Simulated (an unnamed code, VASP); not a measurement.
**One calculation of Si, two programs**

```
Si
1.0
     0.00000    2.72210    2.72210
     2.72210    0.00000    2.72210
     2.72210    2.72210    0.00000
Si
2
Direct
  0.75000 0.75000 0.75000
  0.50000 0.50000 0.50000
```

Alike in both runs: functional r2SCAN; k mesh 10 × 10 × 10; occupations gaussian, width 0.02 eV; no spin polarisation.

The unnamed code relaxed the structure, and its values are those at the end. VASP's run is a single point on that final structure, the one shown.

|  | VASP | unnamed code |
| --- | --- | --- |
| version | VASP 6.6.1 | unnamed code |
| potentials or method | VASP PAW PBE potentials, release 64 (Si) | scalar-relativistic, plane waves, PAW |
| plane-wave cutoff (eV) | 520 | 500 |
| valence electrons in the cell | 8 | 8 |

```tsv
	VASP	unnamed code	unnamed code less VASP
gap on the k mesh at the Fermi level (eV)	0.79	0.78	-0.015
least direct gap on the mesh (eV)	2.75	2.74	-0.016
pressure (GPa)	-0.2	0.0	+0.24
```

With one functional, cell and mesh, what is left measures potentials, basis and numerics.

Caveats: the PAW data sets were made with another functional, which shifts forces and pressure a little (VASP). A k mesh can miss the band edges. r2SCAN opens gaps a little over a GGA but as a rule still falls short of measured ones.

Time and hardware:

|  | unnamed code | VASP |
| --- | --- | --- |
| wall time | 5.5 s | not given |
| run on | 2 threads | 1 core |
| processor | Intel Xeon Platinum 8375C (Ice Lake) | Intel Xeon 6975P-C (Granite Rapids) |
| launch command | `dft run input.yaml --threads 2 --pin off --max-ram 5120MiB --backend cpu --events-out ev --progress --plain --runs-dir out` | `mpirun -np 1 vasp_std > vasp.out` |

Each run was timed once on a shared host, so it is rough. The unnamed code's time covers its whole relaxation, of 4 steps. The unnamed code was a development build.
